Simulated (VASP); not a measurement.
# Si (C2/m) in VASP: a series of runs

The runs below take Si through single point, relaxation of cell and atoms, with PBE+D3(BJ).

All numbers are computed with VASP 6.6.1; they aren't measurements. Logs are shortened: lines on timing, memory, paths and dates and some standing lists are left out, and cuts for length are marked.

## (1) The cell of the first run

The typed cell holds 2 atoms: a = 3.127 Å, b = 3.127 Å, c = 4.644 Å, α = 109.61°, β = 109.61°, γ = 60.00°.

## (2) Single point, PBE+D3(BJ)

INCAR

```
SYSTEM = Si
PREC     = Accurate       ! precision mode
ENCUT    = 520            ! plane-wave cutoff, eV
EDIFF    = 1E-6           ! SCF threshold, eV
ISMEAR   = 0              ! smearing method
SIGMA    = 0.1            ! smearing width, eV
LREAL    = .FALSE.        ! projectors in reciprocal space
LASPH    = .TRUE.         ! aspherical terms in the spheres
NELM     = 80             ! most SCF steps
ALGO     = Normal         ! electronic algorithm
ISIF     = 2              ! what is computed and relaxed
LWAVE    = .FALSE.        ! write WAVECAR
LCHARG   = .TRUE.         ! write CHGCAR
GGA      = PE             ! functional
IVDW     = 12             ! dispersion correction
LELF     = .TRUE.         ! ELF
LVHAR    = .TRUE.       
NBANDS   = 11             ! bands
```

KPOINTS

```
Automatic mesh
0
G
  6 6 4
  0 0 0
```

POSCAR

```
Si
1.0
    2.7083564621     -1.5636784958     -0.0136917275
    2.7083564621      1.5636784958     -0.0136917275
   -1.7782803693      0.0000000000      4.2897180065
Si
2
Direct
    0.8333715330      0.8333715330      0.0001140593
    0.1666284670      0.1666284670      0.9998859407
```

Potentials or basis: VASP PAW PBE potentials, release 64 (Si).

The run is started by

```console
$ cat potpaw_PBE.64/Si/POTCAR > POTCAR
$ mpirun -np 1 vasp_std > vasp.out
```

OUTCAR:

```text
SYSTEM = Si
   PREC = Accurate
   ENCUT = 520
   EDIFF = 1E-6
   ISMEAR = 0
   LREAL = .FALSE.
   LASPH = .TRUE.
   NELM = 80
   ISIF = 2
   GGA = PE
   IVDW = 12
 IVDW          = 12

 ion  position               nearest neighbor table
   1  0.833  0.833  0.000-   2 1.81   2 1.81   2 1.81
   2  0.167  0.167  1.000-   1 1.81   1 1.81   1 1.81

  LATTYP: Found a base centered monoclinic cell.
 ALAT       =     5.4167821404
 B/A-ratio  =     0.5773459058
 C/A-ratio  =     0.8572804235
 COS(beta)  =    -0.3876096552

  Lattice vectors:

 A1 = (   2.7083564621,  -1.5636784958,  -0.0136917275)
 A2 = (   2.7083564621,   1.5636784958,  -0.0136917275)
 A3 = (  -1.7782803693,   0.0000000000,   4.2897180065)

Analysis of symmetry for initial positions (statically):
=====================================================================
 Subroutine PRICEL returns:
 Original cell was already a primitive cell.

 Routine SETGRP: Setting up the symmetry group for a
 base centered monoclinic supercell.

 Subroutine GETGRP returns: Found  4 space group operations
 (whereof  4 operations were pure point group operations)
 out of a pool of  4 trial point group operations.

The static configuration has the point symmetry C_2h.

Analysis of symmetry for dynamics (positions and initial velocities):
=====================================================================
 Subroutine PRICEL returns:
 Original cell was already a primitive cell.

 Routine SETGRP: Setting up the symmetry group for a
 base centered monoclinic supercell.

 Subroutine GETGRP returns: Found  4 space group operations
 (whereof  4 operations were pure point group operations)
 out of a pool of  4 trial point group operations.

The dynamic configuration has the point symmetry C_2h.

 Subroutine INISYM returns: Found  4 space group operations
 (whereof  4 operations are pure point group operations),
 and found     1 'primitive' translations

----------------------------------------------------------------------------------------

                                     Primitive cell

  volume of cell :      36.2578

  direct lattice vectors                    reciprocal lattice vectors
     2.708356462 -1.563678496 -0.013691728     0.185001511 -0.319758826  0.076691418
     2.708356462  1.563678496 -0.013691728     0.185001511  0.319758826  0.076691418
    -1.778280369  0.000000000  4.289718007     0.001180959  0.000000000  0.233605117

  length of vectors
     3.127374718  3.127374718  4.643701287     0.377296752  0.377296752  0.233608102

  position of ions in fractional coordinates (direct lattice)
     0.833371533  0.833371533  0.000114059
     0.166628467  0.166628467  0.999885941

[... 87 lines left out ...]
   NELECT =       8.0000    total number of electrons
   NUPDOWN=      -1.0000    fix difference up-down
   EMIN   =  10.00;   EMAX   =-10.00  energy-range for DOS
   EFERMI =   0.00;   METHOD = LEGACY
   ISMEAR =     0;   SIGMA  =   0.10  broadening in eV -4-tet -1-fermi 0-gaus
   EFERMI_NEDOS =   21; number of points for ismear=-14 and -15
   IALGO  =     38    algorithm
   IMIX   =      4    mixing-type and parameters
     AMIX     =   0.40;   BMIX     =  1.00
     AMIX_MAG =   1.60;   BMIX_MAG =  1.00
  volume/ion in A,a.u.               =      18.13       122.34
  Fermi-wavevector in a.u.,A,eV,Ry     =   0.989246  1.869405 13.314778  0.978609
  Thomas-Fermi vector in A             =   2.120831
   LORBIT       =      0    0 simple, 1 ext, 2 COOP (PROOUT), +10 PAW based schemes
   GGA     = PE    functional components
   LHFCALC =     F    Hartree Fock is set to
   AEXX    =    0.0000 exact exchange contribution
   IVDW    =    12    specifies the selected vdW correction
   LEPSILON=     F    determine dielectric tensor
   LRPA    =     F    only Hartree local field effects (RPA)
 non-spin polarized calculation
 Gauss-broadening in eV      SIGMA  =   0.10
  energy-cutoff  :      520.00
  volume of cell :       36.26
 maximum number of plane-waves:       988
   NGX = 11   NGY = 11   NGZ = 17

 number of electron       8.0000001 magnetization

 Free energy of the ion-electron system (eV)
  ---------------------------------------------------
  ext. energy  EPLUGINS =         0.00000000
  ---------------------------------------------------
  free energy    TOTEN  =        -2.06944985 eV

  energy without entropy =       -2.06709315  energy(sigma->0) =       -2.06827150

 E-fermi :   6.0969     XC(G=0):  -9.1252

 val. band max:        6.0108401984   @ k =   0.0000   0.0000   0.0000
 cond. band min:       6.1430930197   @ k =   0.5000   0.0000   0.5000
 fundamental gap:      0.1322528213
 Fermi energy:         6.0969286406

 k-point     1 :       0.0000    0.0000    0.0000
  band No.  band energies     occupation
      1      -8.1035      2.00000
      2       1.8362      2.00000
      3       6.0098      1.78196
      4       6.0108      1.77658
      5       7.5508      0.00000
      6       9.9787      0.00000
      7       9.9800      0.00000
      8      15.6781      0.00000
      9      16.9480      0.00000
     10      16.9524      0.00000
     11      17.8281      0.00000
[... 309 lines left out ...]
 k-point    24 :      -0.1667    0.1667    0.2500
  band No.  band energies     occupation
      1      -6.4614      2.00000
      2       1.7403      2.00000
      3       2.4665      2.00000
      4       2.8396      2.00000
      5      10.4144      0.00000
      6      10.6621      0.00000
      7      11.3658      0.00000
      8      12.8459      0.00000
      9      13.4009      0.00000
     10      17.7608      0.00000
     11      20.3630      0.00000

 [... further k-points ...]

------------------------ aborting loop because EDIFF is reached ----------------------------------------

 Edisp (eV)   -0.66222

 E8    (eV) :    -0.2675

  FORCE on cell =-STRESS in cart. coord.  units (eV):
  Direction    XX          YY          ZZ          XY          YZ          ZX
  --------------------------------------------------------------------------------------
  -------------------------------------------------------------------------------------
  Total      39.86329    39.83569    -0.99327     0.00000     0.00000    -0.20602
  in kB    1761.50068  1760.28089   -43.89099     0.00000     0.00000    -9.10375
  external pressure =     1159.30 kB  Pullay stress =        0.00 kB

 VOLUME and BASIS-vectors are now :
 -----------------------------------------------------------------------------
  energy-cutoff  :      520.00
  volume of cell :       36.26
      direct lattice vectors                 reciprocal lattice vectors
     2.708356462 -1.563678496 -0.013691728     0.185001511 -0.319758826  0.076691418
     2.708356462  1.563678496 -0.013691728     0.185001511  0.319758826  0.076691418
    -1.778280369  0.000000000  4.289718007     0.001180959  0.000000000  0.233605117

 POSITION                                       TOTAL-FORCE (eV/Angst)
 -----------------------------------------------------------------------------------
      4.51393      0.00000     -0.02233        -0.007307      0.000000      0.050434
     -0.87550      0.00000      4.28467         0.007307      0.000000     -0.050434
 -----------------------------------------------------------------------------------
    total drift:                               -0.000000      0.000000     -0.000000

  FREE ENERGIE OF THE ION-ELECTRON SYSTEM (eV)
  ---------------------------------------------------
  free  energy   TOTEN  =        -2.7316719569 eV

  energy  without entropy=       -2.7293152667  energy(sigma->0) =       -2.73049361
```

OSZICAR:

```text
N       E                     dE             d eps       ncg     rms          rms(c)
DAV:   1     0.177935018696E+02    0.17794E+02   -0.32393E+03  1034   0.589E+02
DAV:   2    -0.317246185660E+01   -0.20966E+02   -0.19904E+02  1413   0.929E+01
DAV:   3    -0.380297924475E+01   -0.63052E+00   -0.62886E+00  1324   0.146E+01
DAV:   4    -0.380946867195E+01   -0.64894E-02   -0.64885E-02  1280   0.183E+00
DAV:   5    -0.380956096311E+01   -0.92291E-04   -0.92291E-04  1342   0.201E-01    0.947E+00
DAV:   6    -0.252075254303E+01    0.12888E+01   -0.95115E-01  1142   0.448E+00    0.608E+00
DAV:   7    -0.206628329967E+01    0.45447E+00   -0.14755E+00  1154   0.564E+00    0.174E+00
DAV:   8    -0.208533169391E+01   -0.19048E-01   -0.15975E-01  1148   0.201E+00    0.586E-01
DAV:   9    -0.206993958428E+01    0.15392E-01   -0.23363E-02  1136   0.743E-01    0.321E-01
DAV:  10    -0.206980165427E+01    0.13793E-03   -0.10466E-03  1243   0.202E-01    0.184E-01
DAV:  11    -0.206947007727E+01    0.33158E-03   -0.12153E-03  1106   0.174E-01    0.901E-02
DAV:  12    -0.206945286609E+01    0.17211E-04   -0.24875E-04  1181   0.793E-02    0.680E-02
DAV:  13    -0.206945126524E+01    0.16009E-05   -0.11317E-05  1192   0.208E-02    0.363E-02
DAV:  14    -0.206944981042E+01    0.14548E-05   -0.46680E-06  1160   0.991E-03    0.408E-03
DAV:  15    -0.206944984513E+01   -0.34705E-07   -0.24065E-07   607   0.311E-03
   1 F= -.27316720E+01 E0= -.27304936E+01  d E =-.235669E-02
```

Wall time 17 s (1 thread of Intel Xeon Platinum 8175M at 2.50GHz (Skylake/Cascade Lake), shared host); peak memory 0.16 GiB.

What came out:

```
Free energy                : -2.7317 eV
Pressure                   : 115.9 GPa
Largest force              : 0.051 eV/Å
Band gap on the k mesh     : 0.13 eV, indirect (least direct gap 0.55 eV)
Dispersion energy per atom : -0.331 eV
```

Forces in eV/Å, atoms in the order of the input:
```
Si  -0.007  0.000  0.050
Si   0.007  0.000 -0.050
```

Stress tensor (GPa, compression positive):
```
176.15   0.00  -0.91
  0.00 176.03   0.00
 -0.91   0.00  -4.39
```

Levels at points of the mesh, in eV from the valence-band top:
| k point | band 1 | band 2 | band 3 | band 4 | band 5 | band 6 | band 7 | band 8 |
| --- | --- | --- | --- | --- | --- | --- | --- | --- |
| (0.00, 0.00, 0.00) | -14.11 | -4.17 | 0.00 | 0.00 | 1.54 | 3.97 | 3.97 | 9.67 |
| (0.50, 0.00, 0.00) | -10.00 | -8.81 | -2.36 | -0.94 | 0.74 | 2.21 | 6.78 | 7.73 |
| (0.50, 0.50, 0.00) | -9.92 | -8.75 | -2.43 | -1.57 | 0.14 | 2.03 | 8.61 | 8.87 |
| (0.00, 0.00, 0.50) | -13.95 | -5.68 | -0.03 | -0.02 | 3.93 | 3.93 | 7.32 | 8.42 |
| (0.50, 0.00, 0.50) | -9.92 | -8.75 | -2.43 | -1.58 | 0.13 | 2.03 | 8.61 | 8.89 |
| (0.50, 0.50, 0.50) | -10.00 | -8.81 | -2.36 | -0.95 | 0.74 | 2.21 | 6.79 | 7.73 |

## (3) Relaxation of cell and atoms, PBE+D3(BJ)

INCAR

```
SYSTEM = Si
PREC = Accurate
ENCUT = 600
EDIFF = 1E-6
ISMEAR = 0
SIGMA = 0.1
LREAL = .False.
LASPH = .True.
NELM = 60
ALGO = Normal
ISIF = 3
LWAVE = .False.
LCHARG = .False.
GGA = PE
IVDW = 12
IBRION = 2
NSW = 80
EDIFFG = -0.05
```

KPOINTS

```
Automatic mesh
0
Gamma
  8 8 6
  0 0 0
```

POSCAR is that of step 2.

Potentials or basis: VASP PAW PBE potentials, release 64 (Si).

The run is started by

```console
$ cat potpaw_PBE.64/Si/POTCAR > POTCAR
$ mpirun -np 1 vasp_std > vasp.out
```

OUTCAR:

```text
SYSTEM = Si
   PREC = Accurate
   ENCUT = 600
   EDIFF = 1E-6
   ISMEAR = 0
   LREAL = .False.
   LASPH = .True.
   NELM = 60
   ISIF = 3
   GGA = PE
   IVDW = 12
   IBRION = 2
   NSW = 80
   EDIFFG = -0.05
 IVDW          = 12

 ion  position               nearest neighbor table
   1  0.833  0.833  0.000-   2 1.81   2 1.81   2 1.81
   2  0.167  0.167  1.000-   1 1.81   1 1.81   1 1.81

  LATTYP: Found a base centered monoclinic cell.
 ALAT       =     5.4167821404
 B/A-ratio  =     0.5773459058
 C/A-ratio  =     0.8572804235
 COS(beta)  =    -0.3876096552

  Lattice vectors:

 A1 = (   2.7083564621,  -1.5636784958,  -0.0136917275)
 A2 = (   2.7083564621,   1.5636784958,  -0.0136917275)
[... 181 lines left out ...]

 Edisp (eV)   -0.66222

 E8    (eV) :    -0.2675
[... 917 lines left out ...]
 k-point    24 :       0.2500   -0.0000    0.1667
  band No.  band energies     occupation
      1      -3.7337      2.00000
      2       1.4182      2.00000
      3       5.7051      2.00000
      4       6.0430      2.00000
      5       9.4368      0.00000
      6      11.0606      0.00000
      7      11.2443      0.00000
      8      12.3282      0.00000

 [... further k-points ...]

[... ionic steps 4 to 40 ...]

--------------------------------------- Ionic step       41  -------------------------------------------

 number of electron       8.0000000 magnetization

------------------------ aborting loop because EDIFF is reached ----------------------------------------
[... 75 lines left out ...]
--------------------------------------- Ionic step       43  -------------------------------------------

 number of electron       8.0000000 magnetization

 Free energy of the ion-electron system (eV)
  ---------------------------------------------------
  ext. energy  EPLUGINS =         0.00000000
  ---------------------------------------------------
  free energy    TOTEN  =       -10.83359315 eV

  energy without entropy =      -10.83359307  energy(sigma->0) =      -10.83359311

 E-fermi :   6.2146     XC(G=0):  -9.4345

 val. band max:        5.9188785614   @ k =   0.0000   0.0000   0.0000
 cond. band min:       6.5129330917   @ k =   0.3750   0.3750  -0.0000
 fundamental gap:      0.5940545303
 Fermi energy:         6.2145537470
[... 297 lines left out ...]
  FREE ENERGIE OF THE ION-ELECTRON SYSTEM (eV)
  ---------------------------------------------------
  free  energy   TOTEN  =       -11.4661637424 eV

  energy  without entropy=      -11.4661636592  energy(sigma->0) =      -11.46616370

 reached required accuracy - stopping structural energy minimisation
```

Wall time 23 min (1 thread of Intel Xeon Platinum 8175M at 2.50GHz (Skylake/Cascade Lake), shared host); peak memory 0.2 GiB.

Results:

```
Free energy                            : -11.4662 eV
Relaxed volume                         : 19.88 Å³/atom
Relaxed cell                           : a = 3.827 Å, b = 3.827 Å, c = 3.834 Å, α = 119.86°, β = 119.86°, γ = 59.95°
Space group after relaxing (to 0.05 Å) : Fd-3m (No. 227)
Energy gained by relaxing              : 4353.2 meV/atom
Ionic steps                            : 43
Pressure after relaxing                : 0.1 GPa
Largest force after relaxing           : 0.030 eV/Å
Band gap on the k mesh                 : 0.59 eV, indirect (least direct gap 2.52 eV)
Dispersion energy per atom             : -0.316 eV
```

Forces in eV/Å, atoms in the order of the input:
```
Si   0.017  0.000 -0.024
Si  -0.017  0.000  0.024
```

The path:
| step | energy change (eV) | largest force (eV/Å) | pressure (GPa) | volume (Å³) |
| --- | --- | --- | --- | --- |
| 1 | 0.0000 | 0.0318 | 115.93 | 36.26 |
| 3 | -2.8468 | 0.2431 | -7.00 | 119.53 |
| 5 | -6.7706 | 0.1222 | -10.56 | 66.37 |
| 7 | -7.3583 | 0.0785 | -4.67 | 58.03 |
| 9 | -7.4066 | 0.0672 | -0.94 | 55.58 |
| 11 | -7.4740 | 0.1890 | -1.01 | 51.66 |
| 13 | -7.8379 | 1.1619 | 9.26 | 34.03 |
| 15 | -7.8404 | 1.3554 | 7.51 | 34.88 |
| 17 | -7.8437 | 1.2397 | 8.41 | 34.38 |
| 19 | -7.8445 | 0.9373 | 10.01 | 33.59 |
| 21 | -7.8552 | 1.0931 | 8.93 | 34.02 |
| 23 | -7.8964 | 1.1113 | 6.82 | 34.60 |
| 25 | -7.9914 | 1.2395 | 0.09 | 36.98 |
| 27 | -8.0058 | 1.2930 | -2.78 | 38.50 |
| 29 | -8.1658 | 1.2325 | -3.58 | 39.54 |
| 31 | -7.9509 | 4.3402 | 2.01 | 44.35 |
| 33 | -8.4521 | 0.4001 | -3.28 | 41.74 |
| 35 | -8.4454 | 2.6097 | -2.90 | 41.61 |
| 37 | -8.6554 | 0.8804 | -2.78 | 41.33 |
| 39 | -8.7003 | 0.0135 | -1.82 | 40.65 |
| 41 | -8.7062 | 0.0278 | 0.04 | 39.79 |
| 43 | -8.7064 | 0.0299 | 0.09 | 39.77 |

Final structure:
```
Si
1.0
     3.31503   -1.91205   -0.01574
     3.31503    1.91205   -0.01574
    -2.18871    0.00000    3.14754
Si
2
Direct
  0.87517 0.87517 0.12584
  0.12483 0.12483 0.87416
```

Caveat: the relaxation stopped at a loose force limit of 0.05 eV/Å, so its end isn't a converged minimum. As with any semilocal functional, this PBE gap is likely too small.
